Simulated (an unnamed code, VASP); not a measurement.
## Al48O71 (F+ centre in corundum) in two plane-wave programs

One calculation is typed for both programs; each brings its own data sets. How far apart do they land? The cell is taken from a series of runs on this material, whose earlier steps may have relaxed, scaled, displaced or heated it; both programs get it as it stands.

Method: plane waves, with VASP 6.6.1 beside it; r2SCAN, in the unnamed code.

## 1. The structure

The cell holds 119 atoms: 48 Al and 71 O. Cell: a = 9.518 Å, b = 9.518 Å, c = 12.995 Å, α = 90.0°, β = 90.0°, γ = 120.0°. It derives from Al2O3 (Al2O3 (R-3c)). Nearest the centre at fractional (0.320, 0.487, 0.417): Al37 at 1.97 Å, Al18 at 1.97 Å, Al11 at 2.07 Å, Al8 at 2.07 Å, O62 at 2.46 Å, O58 at 2.46 Å, O73 at 2.59 Å, O57 at 2.59 Å. The cell carries charge +1.

## 2. The unnamed code: single point, r2SCAN

The unnamed code runs on its default PAW (the set named soft_2) files.

With cell and atoms fixed, the geometry can't cause a difference; cores, projectors, grids and the points listed under the comparison can.

File input.yaml:

```yaml
crystal:
  lattice:
    - [9.51785944, 0.0, 0.0]
    - [-4.75892972, 8.24270807, 0.0]
    - [0.0, 0.0, 12.99524584]
  atoms:
    - { symbol: Al, position: [-0.000703463, -0.001622406, 0.351558647] }
    - { symbol: Al, position: [0.166348975, 0.332918861, 0.01832966] }
[... 3 atom lines left out ...]
    - { symbol: Al, position: [0.335140541, 0.169136448, 0.481202879] }
[... 1 atom line left out ...]
    - { symbol: Al, position: [0.159509815, 0.325010917, 0.309670302] }
[... 2 atom lines left out ...]
    - { symbol: Al, position: [0.15834425, 0.326176481, 0.523663031] }
    - { symbol: Al, position: [0.333648069, 0.166006996, 0.185005152] }
    - { symbol: O, position: [0.153314648, 0.000976072, 0.250834305] }
[... 1 atom line left out ...]
    - { symbol: O, position: [0.486208605, 0.168080055, 0.583114738] }
[... 2 atom lines left out ...]
    - { symbol: O, position: [0.333270186, 0.323665936, 0.58062171] }
    - { symbol: O, position: [0.013322138, 0.179988805, 0.916666667] }
    - { symbol: O, position: [0.179905615, 0.016206845, 0.582927669] }
[... 2 atom lines left out ...]
    - { symbol: O, position: [0.180184809, 0.16692862, 0.084156864] }
    - { symbol: O, position: [0.346382317, -7.5254e-05, 0.750041004] }
    - { symbol: O, position: [0.000261954, 0.346851475, 0.749176469] }
[... 4 atom lines left out ...]
    - { symbol: Al, position: [0.002469781, 0.501807207, 0.352130455] }
[... 1 atom line left out ...]
    - { symbol: Al, position: [0.333522874, 0.666932052, 0.687951241] }
[... 2 atom lines left out ...]
    - { symbol: Al, position: [0.334630611, 0.677298192, 0.486687314] }
[... 1 atom line left out ...]
    - { symbol: Al, position: [0.16759279, 0.83414342, 0.314520566] }
[... 2 atom lines left out ...]
    - { symbol: Al, position: [0.165565931, 0.836153802, 0.519090532] }
[... 1 atom line left out ...]
    - { symbol: O, position: [0.156999269, 0.499936852, 0.252711623] }
    - { symbol: O, position: [0.319513138, 0.832896817, 0.91683689] }
    - { symbol: O, position: [0.484989242, 0.666165457, 0.581540001] }
[... 2 atom lines left out ...]
    - { symbol: O, position: [0.332125112, 0.821515504, 0.584519234] }
[... 3 atom lines left out ...]
    - { symbol: O, position: [0.014112941, 0.834108902, 0.417078828] }
    - { symbol: O, position: [0.180171951, 0.665873944, 0.083991967] }
[... 1 atom line left out ...]
    - { symbol: O, position: [-0.000236495, 0.846579944, 0.74993722] }
[... 1 atom line left out ...]
    - { symbol: O, position: [0.333030524, 0.512947661, 0.083676455] }
    - { symbol: O, position: [0.15275586, 0.652690426, 0.749653119] }
    - { symbol: O, position: [0.320141049, 0.987850192, 0.416866053] }
[... 3 atom lines left out ...]
    - { symbol: Al, position: [0.832124099, 0.165862379, 0.686249569] }
[... 3 atom lines left out ...]
    - { symbol: Al, position: [0.500140155, 0.001543362, 0.648835403] }
[... 1 atom line left out ...]
    - { symbol: Al, position: [0.833028146, 0.166255263, 0.980787803] }
[... 2 atom lines left out ...]
    - { symbol: Al, position: [0.831473775, 0.165304057, 0.183773967] }
[... 1 atom line left out ...]
    - { symbol: O, position: [0.81957192, 0.332897866, 0.916512791] }
    - { symbol: O, position: [0.982784458, 0.163224471, 0.584162714] }
[... 2 atom lines left out ...]
    - { symbol: O, position: [0.834309406, 0.319981315, 0.582499028] }
[... 1 atom line left out ...]
    - { symbol: O, position: [0.678802338, 0.013186686, 0.583103468] }
    - { symbol: O, position: [0.849540178, 0.346572282, 0.250405664] }
[... 5 atom lines left out ...]
    - { symbol: O, position: [0.832891468, 0.012934997, 0.082964078] }
[... 5 atom lines left out ...]
    - { symbol: Al, position: [0.832670892, 0.666187179, 0.685720878] }
    - { symbol: Al, position: [0.500265386, 0.500189541, 0.145382092] }
[... 8 atom lines left out ...]
    - { symbol: O, position: [0.654848838, 0.498791778, 0.248814099] }
[... 2 atom lines left out ...]
    - { symbol: O, position: [0.499498791, 0.651655908, 0.251793332] }
[... 3 atom lines left out ...]
    - { symbol: O, position: [0.680188631, 0.513703974, 0.583091601] }
[... 1 atom line left out ...]
    - { symbol: O, position: [0.513078361, 0.833188042, 0.416902633] }
[... 3 atom lines left out ...]
    - { symbol: O, position: [0.666521375, 0.679745028, 0.416430701] }
[... 3 atom lines left out ...]
    - { symbol: O, position: [0.986657403, 0.819270883, 0.083487969] }
total_charge: 1
basis:
  ecutwfc: 500
  xc_grid: 2
hamiltonian:
  xc: r2scan
kpoints:
  mp_grid: { grid: [1, 1, 1] }
magnetization:
  spin_polarized: true
  initial_magnetization: 1
  spin_locking: { lock_magnetization: hard }
scf:
  occupations: { method: fermi_dirac, width: 0.01 }
  max_iter: 120
  n_extra_bands: 20
  lower_state_search: "off"
output:
  forces: true
  eigenvalues: true
  eigenstates: { localisation: true }
checkpoint:
  read: "../relax.run"
  write: "../ground.run"
  compress: false
  write_wavefunctions: true
  write_every: 100000
```

Run with:

```bash
$ dft run input.yaml --threads 4 --pin off --max-ram 7536MiB --backend cpu --events-out ev --progress --plain --runs-dir out
```

Numbers of over 12 decimals in the logs are rounded to 6 here.

Log:

```text
Warning: the band count 305 (scf.n_extra_bands) hosts the net moment |M| = 1.0000 μB (N_el = 569) but caps the reachable moment at 2·n_bands − N_el = 41.0000 μB, below the 404 bands that the automatic rule leaves for it — a moment growing past the seed, or the majority channel's smearing tail, pins there with fewer empty majority states than that count leaves; raise or omit scf.n_extra_bands unless the cap is intended
Warning: This run holds its total moment fixed (magnetization.spin_locking.lock_magnetization: hard) and mixes its density by anderson or broyden (scf.mixing.algorithm, typed or taken by auto). Slabs with a fixed moment have converged under broyden above another state at the same moment, at the default mixing steps and at smaller ones, and under scf.lower_state_search: standard, light or off a state that such a mixer [...]
scf.n_extra_bands = 20 over 285 filled bands (N_el = 569.0): the run solves 305 bands
Engine: dft, aarch64-unknown-linux-gnu
Pseudopotentials: kind: paw
Pseudopotential: Al, paw, valence charge 3, recommended cutoff 500 eV (meta_gga), Al.paw
Pseudopotential: O, paw, valence charge 6, recommended cutoff 500 eV (meta_gga), O.paw
Functional definition: r2SCAN
  parameter k0 = 0.174
  parameter k1 = 0.065
  parameter a1 = 4.9479
  exchange = r2scan_x(k0 = k0, k1 = k1, a1 = a1)
  correlation = r2scan_c
Crystal: 119 atoms, lattice volume = 1019.515 Å³
Basis set: ecut = 500 eV, 25925 PW (Γ), exchange–correlation on 144×144×192 points (8 copies of the dense FFT grid, shifted against one another)
Bands: 305, of which v1, the nominal top of the filled ones, is band 285 counted from 1 (284 counted from 0)
Symmetry: 2 space group operations
Space group: C2 (ITA 5), of the structure as read, at distance tolerance 1.0e-4 Å
Magnetic group: BNS 5.13 (UNI 20), of the structure as read, at distance tolerance 1.0e-4 Å
k-points: 1
Non-local potential: Al, projectors of the file, l = 0: 2, l = 1: 2, l = 2: 1
Non-local potential: O, projectors of the file, l = 0: 2, l = 1: 2, l = 2: 1
PAW form: soft (Blöchl's): semilocal exchange-correlation on the pseudo side does not see the compensation charge
PAW frozen core: Al, regenerated for the run's functional (the file was generated under x = pbe(κ = 0.804, μ = 0.219515), c = pbe(β = 0.066725))
PAW frozen core: O, regenerated for the run's functional (the file was generated under x = pbe(κ = 0.804, μ = 0.219515), c = pbe(β = 0.066725))
PAW one-centre angular grid: Al, 302 points (default); XC on 160 Gauss nodes
PAW one-centre angular grid: O, 302 points (default); XC on 160 Gauss nodes
Initial density: read from a saved state, or passed on in memory by an earlier SCF of this step, an earlier step, the calling program or the single point that the run made first
Stability of the state it starts from, as read at its close in the collinear treatment: not read, because the mixer in use, unlike msr1, does not test its closes by its own steps (another_mixer); its run was given moments
Starting moments: Σ|m| = 1 μB on 119 of 119 sites; this step starts from the density that it was given
Initial wavefunctions: those read from a saved state, or passed on in memory by an earlier step or the calling program
Functional: x = r2scan, c = r2scan; τ floored in thin density (d = 2e-4 eV/Å³)
SCF iter   1: F=—  HF=-66524.491092 eV  |F-HF|=—  |Δ(HF+E_count)|=         —  Δρ=4.11e-7 (↑4.11e-7 ↓4.10e-7)  dr2=3.51e-9  dr2_τ=1.07e-10  dr2_m=4.29e-12  M=1.000 μB ∫|m|=1.062 μB  β_m=1.20  ethr=1.96e-12  ⟨swp⟩=4.5  Hψ=1762  notcnv=0
preconditioner: auto → Resta (q_TF=auto, 2.476 Å⁻¹)  ε∞=3.9  [insulator: Δε(μ)=4.418 eV  Ē_g=16.185 eV  σ=0.010 eV  W_gap=1.00  n_scr=250 (ndim 8)  ℏωp=27.7 eV  f_vac=0.000  D(μ)=0.00/eV (n_scr^D=0)  ε∞_Penn≈3.9]
spin=Collinear: Resta preconditioning applied to the charge; magnetization (m = ρ↑ − ρ↓) channel mixes plain (no charge-response kernel on spin).
SCF iter   2: F=-66524.491092 eV  HF=-66524.491092 eV  |F-HF|=1.51e-9  |Δ(HF+E_count)|=   1.31e-9  Δρ=3.08e-7 (↑3.07e-7 ↓3.08e-7)  dr2=2.18e-9  dr2_τ=5.81e-11  dr2_m=2.39e-13  M=1.000 μB ∫|m|=1.062 μB  ethr=1.00e-12  ⟨swp⟩=2.0  Hψ=743  notcnv=0
SCF 1 converged in 2 iterations: F = -66524.491092 eV  dr2 = 2.18e-9
  greatest PAW one-centre occupation: 0.868 electrons in one spin orbital (limit 2), on the O atom at site 48 (counted from 0), in its partial waves of l = 0
[...]
atom  63  Al    -0.00037472    -0.00091221     0.00109417
  atom  64  Al     0.00009689    -0.00045035    -0.00025007
  atom  65  Al     0.00028526     0.00076660    -0.00036437
  atom  66  Al     0.00028510     0.00026169     0.00005052
  atom  67  Al    -0.00000501    -0.00058801     0.00081647
  atom  68  Al    -0.00019383    -0.00020457    -0.00029131
  atom  69  Al     0.00024157    -0.00036510     0.00028212
  atom  70  Al     0.00013748     0.00048967    -0.00121575
  atom  71  Al    -0.00013221     0.00037619    -0.00001991
  atom  72  O     -0.00030302    -0.00086144    -0.00168630
  atom  73  O     -0.00010646     0.00038942    -0.00006607
  atom  74  O     -0.00071784    -0.00025714     0.00089138
  atom  75  O      0.00038088     0.00026121    -0.00112165
  atom  76  O      0.00036139     0.00038338    -0.00055963
  atom  77  O     -0.00010179    -0.00053535     0.00103651
  atom  78  O      0.00027894    -0.00058059     0.00038303
  atom  79  O      0.00116718    -0.00012604     0.00052255
  atom  80  O     -0.00042546    -0.00055909    -0.00155664
  atom  81  O      0.00100505     0.00099473    -0.00082509
  atom  82  O      0.00090601    -0.00041433    -0.00016428
  atom  83  O      0.00060731     0.00077675     0.00002360
  atom  84  O     -0.00020727    -0.00017643     0.00056594
  atom  85  O     -0.00024723    -0.00035639    -0.00043276
  atom  86  O      0.00036903     0.00091432    -0.00002360
[...]
atom 112  O     -0.00020576    -0.00076733    -0.00029798
  atom 113  O     -0.00031802     0.00050220     0.00026630
  atom 114  O     -0.00056165    -0.00056186     0.00029798
  atom 115  O     -0.00137936    -0.00045820     0.00011934
  atom 116  O      0.00129446     0.00046548     0.00072346
  atom 117  O      0.00056619    -0.00061577     0.00016396
  atom 118  O     -0.00017847    -0.00030912     0.00000000
  atom 119  O     -0.00025281     0.00017986     0.00040095
  max |Σ_I F_I| component: 1.80e-3 eV/Å
--- Band table (eV) ---
  k-point 0 ↑: bands = [... 281 lower, 7.2358, 7.2362, 7.2467, 9.6850, 14.5782, 14.7428, 15.4062, 15.7172, ... 16 higher]
  k-point 0 ↓: bands = [... 281 lower, 7.2375, 7.2379, 7.2509, 11.6684, 14.6417, 15.5133, 15.9949, 16.0596, ... 16 higher]
```

It took 18 s on 4 threads of Arm Neoverse V2, shared host; peak memory 2.5 GiB.

## 3. VASP: single point, r2SCAN

The same cell, functional, mesh and smearing now go to VASP, with its own data sets.

Lines of VASP's logs that name or quote its potential files are left out.

File INCAR:

```
SYSTEM = Al48O71
PREC = Accurate
ENCUT = 580
EDIFF = 1E-06
NELM = 200
ISMEAR = -1
SIGMA = 0.01
LREAL = Auto
ALGO = Normal
METAGGA = R2SCAN
LASPH = .TRUE.
NELECT = 569
NBANDS = 368
ISPIN = 2
MAGMOM = 0 0 0 0 0 -0 -0 0.01 0 0 0.01 0 -0 0 0 0 0 0.02 0 0 0 0 0 -0 0 0 0 0 0 0 -0 0 0 0 0 -0 0.02 -0 0 0 -0 0 -0 -0 0 0 -0 -0 0 0 0 -0 0 0.01 0 0 0.03 0.02 0 0 0 0.02 0 0 0 0.01 0 0.02 0 0 -0 0 0.03 -0 0 0 0 0 0.01 0 0 0 0 0 0 -0 0 0 0 0 0 0 0.01 0 0 0 0 0 0 0 0 -0 0 0 0.02 0 0 0 -0 0 0.01 0 0 0 0.01 0 0 0 0
LORBIT = 11
LWAVE = .FALSE.
LCHARG = .FALSE.
ISIF = 2
NUPDOWN = 1
GGA_COMPAT = .FALSE.
LMIXTAU = .TRUE.
NCORE = 4
```

File POSCAR:

```
Al48O71
1.0
    9.5178594444      0.0000000000      0.0000000000
   -4.7589297222      8.2427080685      0.0000000000
    0.0000000000      0.0000000000     12.9952458414
Al O
48 71
Direct
    0.9992965368      0.9983775937      0.3515586473
    0.1663489746      0.3329188609      0.0183296595
[... 3 atom lines left out ...]
    0.3351405408      0.1691364480      0.4812028787
[... 1 atom line left out ...]
    0.1595098147      0.3250109169      0.3096703022
[... 2 atom lines left out ...]
    0.1583442502      0.3261764814      0.5236630312
    0.3336480692      0.1660069965      0.1850051522
    0.0024697813      0.5018072075      0.3521304546
[... 1 atom line left out ...]
    0.3335228742      0.6669320525      0.6879512411
[... 2 atom lines left out ...]
    0.3346306106      0.6772981917      0.4866873136
    0.9993403298      0.5003147359      0.6483281811
    0.1675927900      0.8341434204      0.3145205665
[... 2 atom lines left out ...]
    0.1655659312      0.8361538022      0.5190905322
    0.3338116363      0.6667687678      0.1853346140
    0.4997024894      0.0004375144      0.3512890638
[... 4 atom lines left out ...]
    0.8317109270      0.1659632035      0.4817746860
[... 1 atom line left out ...]
    0.6694871355      0.3322325979      0.3142428011
[... 2 atom lines left out ...]
    0.6674767537      0.3342594567      0.5188127669
[... 1 atom line left out ...]
    0.5106315250      0.5012972773      0.3466460198
[... 2 atom lines left out ...]
    0.5002653858      0.5001895409      0.1453820923
[... 1 atom line left out ...]
    0.8337708477      0.6663691561      0.4820442695
    0.5001021011      0.5004783030      0.6479987193
    0.6671444666      0.8342235304      0.3145846590
[... 2 atom lines left out ...]
    0.6675568637      0.8338111334      0.5187486743
[... 3 atom lines left out ...]
    0.4862086049      0.1680800550      0.5831147381
    0.9965578044      0.1494511251      0.2491706192
[... 1 atom line left out ...]
    0.3332701858      0.3236659358      0.5806217099
[... 1 atom line left out ...]
    0.1799056153      0.0162068446      0.5829276695
    0.3468559417      0.3483112564      0.2519444398
    0.0210515548      0.3368384138      0.4171602360
[... 3 atom lines left out ...]
    0.1701717471      0.1877182215      0.4161730974
[... 3 atom lines left out ...]
    0.1569992691      0.4999368525      0.2527116235
[... 1 atom line left out ...]
    0.4849892418      0.6661654573      0.5815400014
[... 2 atom lines left out ...]
    0.3321251115      0.8215155043      0.5845192343
[... 1 atom line left out ...]
    0.1816445897      0.5135226084      0.5813888935
    0.3470373071      0.8468552977      0.2502417321
[... 2 atom lines left out ...]
    0.3462809947      0.4996971904      0.7496568781
[... 1 atom line left out ...]
    0.1684565506      0.6811959353      0.4171571778
    0.3330305236      0.5129476614      0.0836764552
[... 5 atom lines left out ...]
    0.9827844584      0.1632244711      0.5841627141
[... 5 atom lines left out ...]
    0.8495401779      0.3465722820      0.2504056639
    0.5145292686      0.3351232173      0.4161761555
[... 8 atom lines left out ...]
    0.6548488376      0.4987917782      0.2488140991
[... 2 atom lines left out ...]
    0.4994987906      0.6516559085      0.2517933319
[... 3 atom lines left out ...]
    0.6801886310      0.5137039738      0.5830916012
[... 1 atom line left out ...]
    0.5130783613      0.8331880421      0.4169026328
[... 3 atom lines left out ...]
    0.6665213754      0.6797450280      0.4164307005
[... 3 atom lines left out ...]
    0.9866574027      0.8192708831      0.0834879693
```

File KPOINTS:

```
Automatic mesh
0
Gamma
1 1 1
0 0 0
```

The projector-augmented-wave data sets are Al and O (PBE family, release 64).

Run with:

```bash
$ mpirun -np 16 vasp_gam
```

Log:

```text
[banner, memory and clock lines left out]
running   16 mpi-ranks, on    1 nodes
[...]
|                                                                             |
|               ----> ADVICE to this user running VASP <----                  |
|                                                                             |
|     You enforced a specific xc type in the INCAR file but a different       |
|     [... a line on the potential file left out ...]
|     I HOPE YOU KNOW WHAT YOU ARE DOING!                                     |
|                                                                             |

 LDA part: xc-table for (None), standard interpolation
 POSCAR, INCAR and KPOINTS ok, starting setup
[...]
entering main loop
       N       E                     dE             d eps       ncg     rms          rms(c)
DAV:   1     0.595085495662E+04    0.59509E+04   -0.36899E+05  1480   0.177E+03
DAV:   2    -0.730844655971E+03   -0.66817E+04   -0.63540E+04  2016   0.415E+02
DAV:   3    -0.139183651747E+04   -0.66099E+03   -0.65564E+03  1752   0.135E+02
DAV:   4    -0.140518637802E+04   -0.13350E+02   -0.13316E+02  1776   0.203E+01
DAV:   5    -0.140532677971E+04   -0.14040E+00   -0.14028E+00  1728   0.223E+00BRMIX: very serious problems
 the old and the new charge density differ
 old charge density:   570.00000 new  569.00000
    0.608E+01
DAV:   6    -0.122608641422E+04    0.17924E+03   -0.27997E+02  1672   0.248E+01    0.234E+01
DAV:   7    -0.117153065696E+04    0.54556E+02   -0.30052E+01  1696   0.125E+01    0.156E+01
DAV:   8    -0.121345914635E+04   -0.41928E+02   -0.17736E+01  1520   0.126E+01    0.625E+00
DAV:   9    -0.114536971582E+04    0.68089E+02   -0.12448E+01  1536   0.880E+00    0.394E+00
[...]
DAV:  28    -0.115077949076E+04    0.35364E-05   -0.36271E-06  1368   0.437E-03    0.241E-03
DAV:  29    -0.115077948941E+04    0.13507E-05   -0.28447E-07   848   0.134E-03    0.137E-03
DAV:  30    -0.115077948921E+04    0.19946E-06   -0.14013E-07   848   0.862E-04
   1 F= -.11507795E+04 E0= -.11507795E+04  d E =-.366297E-13  mag=     1.0000
```

OUTCAR, selected parts (step 3):

```text
 magnetization (x)
# of ion       s       p       d       tot
------------------------------------------
    1        0.001   0.001   0.000   0.002
    2        0.000  -0.000   0.000   0.000
    3        0.001   0.001   0.000   0.001
    4        0.000  -0.000   0.000   0.000
    5        0.000  -0.000   0.000   0.000
    6       -0.000  -0.000   0.000  -0.000
[...]
117        0.000   0.000   0.000   0.000
  118        0.001  -0.000   0.000   0.000
  119        0.000   0.000   0.000   0.000
--------------------------------------------------
tot          0.075   0.259   0.000   0.334
```

The cell is charged against a uniform background.

The run ends at a pressure of -2.45 GPa, with forces up to 0.026 eV/Å.

## 4. Comparison

Known differences besides the potentials themselves: VASP starts from the moments at which the unnamed code ended; VASP keeps PBE cores, the unnamed code makes them for the functional; the cutoff is 500 eV in the unnamed code and 580 eV in VASP (PREC = Accurate, projectors in real space). Total energies have different zeros and are not compared.

Both answers:

```tsv
quantity	unnamed code	VASP	difference
total moment, fixed by the input (μB)	1.00	1.00	0.00
```

The largest component of a force difference here is 26 meV/Å. The cell carries a charge of +1 e against a uniform background, so its pressure also hangs on how the neutralising background is counted, and in a defect's cell a gap may be the spacing between its levels.

## 5. Outcome

```json
{
 "difference in total moment, fixed by the input (single point, r2SCAN)": "0 μB",
 "r.m.s. force difference (single point, r2SCAN)": "10 meV/Å"
}
```

**Reading.** The r.m.s. force difference is 10 meV/Å (single point, r2SCAN), within the 12 meV/Å picked in this series as the mark of a large difference. Such differences can come from data sets, numerical settings and the points named under the comparisons, not from the functional's error against experiment.

[Lines on the potential files, build, host, timing and source positions are cut from VASP's logs without a mark.]

[Logs are printed without paths, hosts, clocks, repeated set-up lines and the standing remarks that a program may print on its own settings, such as how far it seeks lower states.]

[Hosts, paths, dates, database ids (printed as entryN), source tags and the programs' standing remarks are cut or masked in the printed files.]

[VASP runs that did not converge can be left out without a line of their own.]
